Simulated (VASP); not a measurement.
# MnS: exchange constants from collinear orders

MnS, R-3m (no. 166), 16 atoms in the cell. PBE, DFT+U, collinear orders mapped on a Heisenberg model; PAW potentials Mn_pv, S (PBE set).

Supercell matrix: 2, 0, 0, 0, 2, 0, 0, 0, 2; U: 2 eV on Mn d; LDAUTYPE: 2.

## Input

INCAR.step1:
```
SYSTEM = MnS
ALGO     = Normal         ! electronic algorithm
AMIX     = 0.2          
AMIX_MAG = 0.8          
BMIX     = 1E-4         
BMIX_MAG = 1E-4         
EDIFF    = 1E-6           ! SCF threshold, eV
ENCUT    = 450            ! plane-wave cutoff, eV
GGA      = PE             ! functional
ISMEAR   = 0              ! smearing method
ISPIN    = 2              ! spin polarisation
LASPH    = .True.         ! aspherical terms in the spheres
LCHARG   = .False.        ! write CHGCAR
LDAU     = .True.         ! DFT+U
LDAUJ    = 0 0          
LDAUL    = 2 -1           ! shell
LDAUPRINT= 1            
LDAUTYPE = 2            
LDAUU    = 2 0            ! U, eV
LMAXMIX  = 4              ! l up to which the mixer works
LORBIT   = 11             ! projections on sites
LREAL    = .False.        ! projectors in reciprocal space
LWAVE    = .False.        ! write WAVECAR
MAGMOM   = 5 5 5 5 5 5 5 5 0 0 0 0 0 0 0 0 ! initial moments
NELM     = 200            ! most SCF steps
PREC     = Accurate       ! precision mode
SIGMA    = 0.05           ! smearing width, eV
```

INCAR.step2, as INCAR.step1 but for:
```
- MAGMOM = 5 5 5 5 5 5 5 5 0 0 0 0 0 0 0 0
+ MAGMOM = 5 5 5 5 -5 -5 -5 -5 0 0 0 0 0 0 0 0
```

INCAR.step3 to INCAR.step4 change the same tag again: MAGMOM = 5 5 -5 -5 -5 -5 5 5 0 0 0 0 0 0 0 0, 5 -5 -5 5 -5 5 5 -5 0 0 0 0 0 0 0 0.

KPOINTS:
```
k-points
0
Gamma
  4 4 4
```

POSCAR:
```
MnS
1.0
    3.6599920276      2.1130973824      5.9418405554
   -3.6599920276      2.1130973824      5.9418405554
    0.0000000000     -4.2261947646      5.9418405554
Mn S
8 8
Direct
    0.0000000000      0.0000000000      0.0000000000
    0.0000000000      0.0000000000      0.5000000000
    0.0000000000      0.5000000000      0.0000000000
    0.0000000000      0.5000000000      0.5000000000
    0.5000000000      0.0000000000      0.0000000000
    0.5000000000      0.0000000000      0.5000000000
    0.5000000000      0.5000000000      0.0000000000
    0.5000000000      0.5000000000      0.5000000000
    0.2500000000      0.2500000000      0.2500000000
    0.2500000000      0.2500000000      0.7500000000
    0.2500000000      0.7500000000      0.2500000000
    0.2500000000      0.7500000000      0.7500000000
    0.7500000000      0.2500000000      0.2500000000
    0.7500000000      0.2500000000      0.7500000000
    0.7500000000      0.7500000000      0.2500000000
    0.7500000000      0.7500000000      0.7500000000
```

Commands (each step's output is kept before the next begins):
```
cat potpaw_PBE.64/Mn_pv/POTCAR potpaw_PBE.64/S/POTCAR > POTCAR
cp INCAR.step1 INCAR
mpirun -np 4 vasp_std > vasp.out
rm WAVECAR CHG
cp INCAR.step2 INCAR
mpirun -np 4 vasp_std > vasp.out
rm WAVECAR CHG
cp INCAR.step3 INCAR
mpirun -np 4 vasp_std > vasp.out
rm WAVECAR CHG
cp INCAR.step4 INCAR
mpirun -np 4 vasp_std > vasp.out
```

## Result

- Lowest order (signs of the moments, atom by atom): +--+-++-

Magnetic orders; + and - are the signs of the moments in the order of the atoms:

| Order of the moments | Energy (meV per magnetic atom) | Moment (muB) | Gap (eV) | Order kept, with moments over 0.3 muB |
|---|---|---|---|---|
| parallel | 0.0 | 4.49 | 0.00 | yes |
| ++++---- | -117.2 | 4.36 | 1.56 | yes |
| ++----++ | -40.6 | 4.46 | 0.24 | yes |
| +--+-++- | -117.9 | 4.36 | 1.60 | yes |

DFT+U with 2 eV on Mn d.

Limits: Some orders end metallic and others with a gap, so they differ by more than the directions of the moments, and no exchange constants are given; only collinear orders were run; these are results with U (2 eV on Mn d).

VASP 6.6.1 took 635 s on 4 cores (Intel Xeon 6975P-C (Granite Rapids)), a shared host.
